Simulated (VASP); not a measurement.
# TiMo30 (a cell with a defect) in VASP: notebook

The runs below take TiMo30 (a cell with a defect) through single point, with PBE.

All numbers are computed with VASP 6.6.1; they aren't measurements. Logs are shortened: lines on timing, memory, paths and dates and some standing lists are left out, and cuts for length are marked.

**1. The cell of the first run**

The cell holds a defect, 31 atoms: a = 8.942 Å, b = 8.942 Å, c = 8.942 Å, α = 60.00°, β = 60.00°, γ = 60.00°.

**2. Single point, PBE**

INCAR

```
ALGO = Normal
EDIFF = 1E-6
ENCUT = 400
GGA = PE
GGA_COMPAT = F
ISIF = 2
ISMEAR = 1
LASPH = T
LCHARG = F
LREAL = Auto
LWAVE = F
NBANDS = 237
NELM = 120
PREC = Accurate
SIGMA = 0.1
```

KPOINTS

```
k-points
0
Gamma
  1 1 1
```

POSCAR

```
TiMo30
1.0
    0.0000000000      6.3226243300      6.3226243300
    6.3226243300      0.0000000000      6.3226243300
    6.3226243300      6.3226243300      0.0000000000
Mo Ti
30 1
Direct
   -0.0020925646     -0.0025153321     -0.0020757994
    0.1249226522      0.1236597272      0.1251560995
    0.2503900149      0.2502837299      0.2505372639
   -0.0003149009     -0.0003077836      0.5002459161
    0.1253980877      0.1266637014      0.6225176121
    0.2470953387      0.2479521031      0.7582096847
    0.3767676009      0.3779617253      0.8668863930
   -0.0007518239      0.5001144042     -0.0000524308
    0.1262390359      0.6231034448      0.1265012688
    0.2476588705      0.7567607611      0.2484068194
    0.3773709896      0.8676828977      0.3777429870
    0.0026693821      0.4992204716      0.4994895055
    0.1213569651      0.6283228755      0.6275741358
    0.2509212816      0.7484906192      0.7488545504
    0.3713632785      0.8749536919      0.8740455247
    0.4997554552     -0.0005062771      0.0001798304
    0.6220477913      0.1268194120      0.1258106537
    0.7581390653      0.2473951351      0.2472792022
    0.8664619649      0.3780891249      0.3772579827
    0.4986564653      0.0032251639      0.4993582309
    0.6290566689      0.1211337192      0.6294324623
    0.7481205198      0.2514236047      0.7488982032
    0.8744377669      0.3723048179      0.8746822856
    0.4989232058      0.4993719119      0.0034945932
    0.6272521967      0.6283792604      0.1215528489
    0.7484078213      0.7488098696      0.2514096073
    0.8736483004      0.8747807416      0.3717990944
    0.6248667157      0.6241125985      0.6253867530
    0.7494278092      0.7489443074      0.7496251956
    0.8769048595      0.8754186096      0.8771886025
    0.4094078447      0.4049097125      0.4090477095
```

Potentials or basis: VASP PAW PBE potentials, release 64 (Mo_sv, Ti_sv).

Run with:

```
> cat potpaw_PBE.64/Mo_sv/POTCAR potpaw_PBE.64/Ti_sv/POTCAR > POTCAR
> mpirun -np 1 vasp_gam > vasp.out
```

OUTCAR:

```text
EDIFF = 1E-6
   ENCUT = 400
   GGA = PE
   ISIF = 2
   ISMEAR = 1
   LASPH = T
   LREAL = Auto
   NELM = 120
   PREC = Accurate

 ion  position               nearest neighbor table
   1  0.998  0.997  0.998-  30 2.66  15 2.73  27 2.73   9 2.73  23 2.74   5 2.74  17 2.74   2 2.78
                            14 3.15  26 3.15  22 3.15  18 3.16   6 3.16  10 3.16
   2  0.125  0.124  0.125-  18 2.68  10 2.68   6 2.68  16 2.74   4 2.74   8 2.75   3 2.76   1 2.78
                            15 3.16  27 3.16  23 3.17  11 3.19   7 3.20  19 3.20
   3  0.250  0.250  0.251-  17 2.71   5 2.72   9 2.72   2 2.76  11 2.79   7 2.80  19 2.80  20 3.14
                            24 3.15  12 3.15  16 3.17   4 3.17   8 3.17
   4  1.000  1.000  0.500-  21 2.71  13 2.71   5 2.74   2 2.74  30 2.75  11 2.76  19 2.76  27 2.77
                            18 3.13  10 3.13  14 3.16  22 3.16  29 3.17   3 3.17
   5  0.125  0.127  0.623-   3 2.72  12 2.72  20 2.73   4 2.74   1 2.74  22 2.75  14 2.76   6 2.77
                            15 3.15  23 3.15  30 3.16  11 3.19  19 3.19
   6  0.247  0.248  0.758-  31 2.64   2 2.68   7 2.69  23 2.72  15 2.72   5 2.77  13 2.78  21 2.79
                             8 3.12  16 3.13   1 3.16  12 3.18  20 3.18
   7  0.377  0.378  0.867-   6 2.69  14 2.71  22 2.71   8 2.76  16 2.76  24 2.78   3 2.80  28 3.13
                            21 3.13  13 3.13  17 3.19   9 3.19   2 3.20
   8  0.999  0.500  1.000-  25 2.72  13 2.72  30 2.74   2 2.75   9 2.75  19 2.76   7 2.76  23 2.76
                            18 3.12   6 3.12  14 3.16  29 3.16  26 3.16   3 3.17
   9  0.126  0.623  0.127-  24 2.72   3 2.72  12 2.72   1 2.73   8 2.75  10 2.75  14 2.76  26 2.76
[... 31 lines left out ...]
  25  0.627  0.628  0.122-  16 2.71  26 2.71  29 2.72   8 2.72  24 2.74  10 2.77  18 2.78  31 2.85
                            19 3.13  11 3.13  30 3.14  23 3.18  15 3.18
  26  0.748  0.749  0.251-  19 2.71  11 2.71  25 2.71  27 2.71  28 2.73  30 2.73   9 2.76  17 2.76
                             1 3.15  16 3.16   8 3.16  12 3.18  20 3.18
  27  0.874  0.875  0.372-  26 2.71  18 2.72   1 2.73  10 2.73  20 2.74  12 2.74  29 2.76   4 2.77
                             9 3.14  17 3.15  28 3.16   2 3.16  13 3.18  21 3.19
  28  0.625  0.624  0.625-  22 2.72  29 2.73  14 2.73  26 2.73  12 2.76  24 2.76  20 2.77  19 3.12
                             7 3.13  11 3.13  23 3.15  27 3.16  15 3.16
  29  0.749  0.749  0.750-  25 2.72  13 2.72  21 2.72  28 2.73  23 2.75  27 2.76  15 2.76  30 2.79
                            12 3.16  24 3.16   8 3.16   4 3.17  20 3.17  16 3.17
  30  0.877  0.875  0.877-   1 2.66  14 2.73  26 2.73   8 2.74  22 2.75   4 2.75  16 2.75  29 2.79
                            21 3.13  25 3.14  13 3.14   9 3.15   5 3.16  17 3.16
  31  0.409  0.405  0.409-  18 2.63   6 2.64  10 2.66  21 2.84  25 2.85  13 2.86  20 3.01  24 3.04
                            12 3.04

  LATTYP: Found a face centered cubic cell.
 ALAT       =    12.6452486600

  Lattice vectors:

 A1 = (   0.0000000000,   6.3226243300,   6.3226243300)
 A2 = (   6.3226243300,   0.0000000000,   6.3226243300)
 A3 = (   6.3226243300,   6.3226243300,   0.0000000000)

Analysis of symmetry for initial positions (statically):
=====================================================================
 Subroutine PRICEL returns:
 Original cell was already a primitive cell.

 Routine SETGRP: Setting up the symmetry group for a
 face centered cubic supercell.

 Subroutine GETGRP returns: Found  1 space group operations
 (whereof  1 operations were pure point group operations)
 out of a pool of 48 trial point group operations.

The static configuration has the point symmetry C_1 .

Analysis of symmetry for dynamics (positions and initial velocities):
=====================================================================
 Subroutine PRICEL returns:
 Original cell was already a primitive cell.

 Routine SETGRP: Setting up the symmetry group for a
 face centered cubic supercell.

 Subroutine GETGRP returns: Found  1 space group operations
 (whereof  1 operations were pure point group operations)
 out of a pool of 48 trial point group operations.

The dynamic configuration has the point symmetry C_1 .

 Subroutine INISYM returns: Found  1 space group operations
 (whereof  1 operations are pure point group operations),
 and found     1 'primitive' translations

----------------------------------------------------------------------------------------

                                     Primitive cell

  volume of cell :     505.5011

  direct lattice vectors                    reciprocal lattice vectors
     0.000000000  6.322624330  6.322624330    -0.079081086  0.079081086  0.079081086
     6.322624330  0.000000000  6.322624330     0.079081086 -0.079081086  0.079081086
[... 77 lines left out ...]
 Grid dimensions read from file:
 generate k-points for:    1    1    1

 Generating k-lattice:

  Cartesian coordinates                     Fractional coordinates (reciprocal lattice)
    -0.079081086  0.079081086  0.079081086     1.000000000  0.000000000  0.000000000
     0.079081086 -0.079081086  0.079081086     0.000000000  1.000000000  0.000000000
     0.079081086  0.079081086 -0.079081086     0.000000000  0.000000000  1.000000000

  Length of vectors
     0.136972459  0.136972459  0.136972459

  Shift w.r.t. Gamma in fractional coordinates (k-lattice)
     0.000000000  0.000000000  0.000000000

 Subroutine IBZKPT returns following result:
 ===========================================

 Found      1 irreducible k-points:

 Following reciprocal coordinates:
            Coordinates               Weight
  0.000000  0.000000  0.000000      1.000000
   k-points           NKPTS =      1   k-points in BZ     NKDIM =      1   number of bands    NBANDS=    237
   number of dos      NEDOS =    301   number of ions     NIONS =     31
   total plane-waves  NPLWV = 216000
   dimension x,y,z NGX =    60 NGY =   60 NGZ =   60
   dimension x,y,z NGXF=   120 NGYF=  120 NGZF=  120
   ions per type =              30   1
   NGX,Y,Z   is equivalent  to a cutoff of  11.16, 11.16, 11.16 a.u.
   NGXF,Y,Z  is equivalent  to a cutoff of  22.31, 22.31, 22.31 a.u.
 SYSTEM =  unknown system
   PREC   = accura    normal or accurate (medium, high low for compatibility)
   ISTART =      0    job   : 0-new  1-cont  2-samecut
   ICHARG =      2    charge: 1-file 2-atom 10-const
   ISPIN  =      1    spin polarized calculation?
   LNONCOLLINEAR =      F non collinear calculations
   LSORBIT =      F    spin-orbit coupling
   LASPH  =      T    aspherical Exc in radial PAW
   ENCUT  =  400.0 eV  29.40 Ry    5.42 a.u.  14.58 14.58 14.58*2*pi/ulx,y,z
   NELM   =    120;   NELMIN=  2; NELMDL= -5     # of ELM steps
   EDIFF  = 0.1E-05   stopping-criterion for ELM
   LREAL  =      T    real-space projection
   EDIFFG = 0.1E-04   stopping-criterion for IOM
   NSW    =      0    number of steps for IOM
   IBRION =     -1    ionic relax: 0-MD 1-quasi-New 2-CG
   NFREE  =      0    steps in history (QN), initial steepest desc. (CG)
   ISIF   =      2    stress and relaxation
   ISYM   =      2    0-nonsym 1-usesym 2-fastsym
   POTIM  = 0.5000    time-step for ionic-motion
   TEBEG  =    0.0;   TEEND  =   0.0 temperature during run
   PSTRESS=    0.0 pullay stress
   NELECT =     432.0000    total number of electrons
   NUPDOWN=      -1.0000    fix difference up-down
   EMIN   =  10.00;   EMAX   =-10.00  energy-range for DOS
   EFERMI =   0.00;   METHOD = LEGACY
   ISMEAR =     1;   SIGMA  =   0.10  broadening in eV -4-tet -1-fermi 0-gaus
   EFERMI_NEDOS =   21; number of points for ismear=-14 and -15
   IALGO  =     38    algorithm
   IMIX   =      4    mixing-type and parameters
     AMIX     =   0.40;   BMIX     =  1.00
     AMIX_MAG =   1.60;   BMIX_MAG =  1.00
  volume/ion in A,a.u.               =      16.31       110.04
  Fermi-wavevector in a.u.,A,eV,Ry     =   1.553562  2.935807 32.838425  2.413556
  Thomas-Fermi vector in A             =   2.657775
   LORBIT       =      0    0 simple, 1 ext, 2 COOP (PROOUT), +10 PAW based schemes
   GGA     = PE    functional components
   LHFCALC =     F    Hartree Fock is set to
   AEXX    =    0.0000 exact exchange contribution
   IVDW    =     0    specifies the selected vdW correction
   LEPSILON=     F    determine dielectric tensor
   LRPA    =     F    only Hartree local field effects (RPA)
 non-spin polarized calculation
 Methfessel and Paxton  Order N= 1 SIGMA  =   0.10
  energy-cutoff  :      400.00
  volume of cell :      505.50
 maximum number of plane-waves:      4629
 NGX is ok and might be reduce to    60
   NGX = 29   NGY = 29   NGZ = 29

 number of electron     431.9999967 magnetization

 Free energy of the ion-electron system (eV)
  ---------------------------------------------------
  ext. energy  EPLUGINS =         0.00000000
  ---------------------------------------------------
  free energy    TOTEN  =      -345.54806635 eV

  energy without entropy =     -345.50280885  energy(sigma->0) =     -345.53298052

 E-fermi :  11.7852     XC(G=0): -13.0500

 val. band max:       11.7831880345   @ k =   0.0000   0.0000   0.0000
 cond. band min:      11.7903061157   @ k =   0.0000   0.0000   0.0000
 fundamental gap:      0.0071180812
 Fermi energy:        11.7851668849

 k-point     1 :       0.0000    0.0000    0.0000
  band No.  band energies     occupation
      1     -49.3623      2.00000
      2     -49.2557      2.00000
      3     -49.2494      2.00000
      4     -49.2086      2.00000
      5     -49.1602      2.00000
      6     -49.1567      2.00000
[... 220 lines left out ...]
    227      13.2704     -0.00000
    228      13.2749     -0.00000
 [bands above 228 left out]

------------------------ aborting loop because EDIFF is reached ----------------------------------------

  FORCE on cell =-STRESS in cart. coord.  units (eV):
  Direction    XX          YY          ZZ          XY          YZ          ZX
  --------------------------------------------------------------------------------------
  -------------------------------------------------------------------------------------
  Total      -38.7114326    -39.1685520    -38.7691375     -0.8304518     -0.8244846     -0.9851607
  in kB     -122.6952346   -124.1440669   -122.8781295     -2.6321029     -2.6131901     -3.1224503
  external PRESSURE =    -123.2391436 kB  Pullay stress =       0.0000000 kB

 VOLUME and BASIS-vectors are now :
 -----------------------------------------------------------------------------
  energy-cutoff  :      400.00
  volume of cell :      505.50
      direct lattice vectors                 reciprocal lattice vectors
     0.000000000  6.322624330  6.322624330    -0.079081086  0.079081086  0.079081086
     6.322624330  0.000000000  6.322624330     0.079081086 -0.079081086  0.079081086
     6.322624330  6.322624330  0.000000000     0.079081086  0.079081086 -0.079081086

 POSITION                                       TOTAL-FORCE (eV/Angst)
 -----------------------------------------------------------------------------------
     12.61622     12.61889     12.61611         0.037318      0.012647      0.023209
      1.57317      1.58115      1.57169         0.059728      0.053349      0.057358
      3.16650      3.16718      3.16557         0.111279      0.099785      0.100591
      9.48355      9.48350     12.64131         0.022737      0.032788      0.050581
      4.73679      4.72879      1.59369         0.079267      0.085094      0.055552
      6.36158      6.35617      3.13000         0.141008      0.158370      0.170867
[... 23 lines left out ...]
     11.08108     11.09047     11.07928         0.063476      0.024863      0.059196
      5.14635      5.17479      5.14862        -1.537455     -1.537691     -1.544751
 -----------------------------------------------------------------------------------
    total drift:                               -0.000486      0.000372      0.000816

  FREE ENERGIE OF THE ION-ELECTRON SYSTEM (eV)
  ---------------------------------------------------
  free  energy   TOTEN  =      -345.5480663529 eV

  energy  without entropy=     -345.5028088453  energy(sigma->0) =     -345.53298052
```

Run time: 11 min. Hardware: 1 thread of Intel Xeon 8259CL, shared host; peak memory 0.49 GiB.

What came out:

* Free energy: -345.5481 eV
* Pressure: -12.3 GPa
* Largest force: 2.667 eV/Å

Forces in eV/Å, atoms in the order of the input:
```
Mo   0.037  0.013  0.023
Mo   0.060  0.053  0.057
Mo   0.111  0.100  0.101
Mo   0.023  0.033  0.051
Mo   0.079  0.085  0.056
Mo   0.141  0.158  0.171
Mo   0.023  0.028  0.028
Mo   0.032  0.060  0.039
Mo   0.055  0.022  0.049
Mo   0.161  0.182  0.168
Mo  -0.017  0.019 -0.017
Mo   0.185  0.030  0.031
Mo  -0.013  0.097  0.081
Mo   0.067  0.002  0.016
Mo   0.019 -0.009 -0.029
Mo   0.059  0.039  0.037
Mo   0.043  0.088  0.075
Mo   0.204  0.168  0.157
Mo   0.020  0.013  0.008
Mo   0.033  0.216  0.037
Mo   0.080 -0.078  0.084
Mo   0.008  0.085  0.017
Mo  -0.033  0.007 -0.032
Mo   0.007  0.011  0.184
Mo   0.088  0.107 -0.008
Mo   0.002 -0.004  0.057
Mo  -0.025 -0.003  0.028
Mo   0.013 -0.005  0.013
Mo   0.012 -0.005  0.006
Mo   0.063  0.025  0.059
Ti  -1.537 -1.538 -1.545
```

Levels at points of the mesh, in eV from the Fermi level:
```csv
k point,band 212,band 213,band 214,band 215,band 216,band 217,band 218,band 219,band 220,band 221
"(0.00, 0.00, 0.00)",-0.43,-0.43,-0.33,-0.10,0.00,0.01,0.28,0.31,0.81,1.13
```

Caveat: the k points lie up to 0.86 Å⁻¹ apart, too coarse for converged energies, forces and pressures.

(Continued in part 2 of 2.)
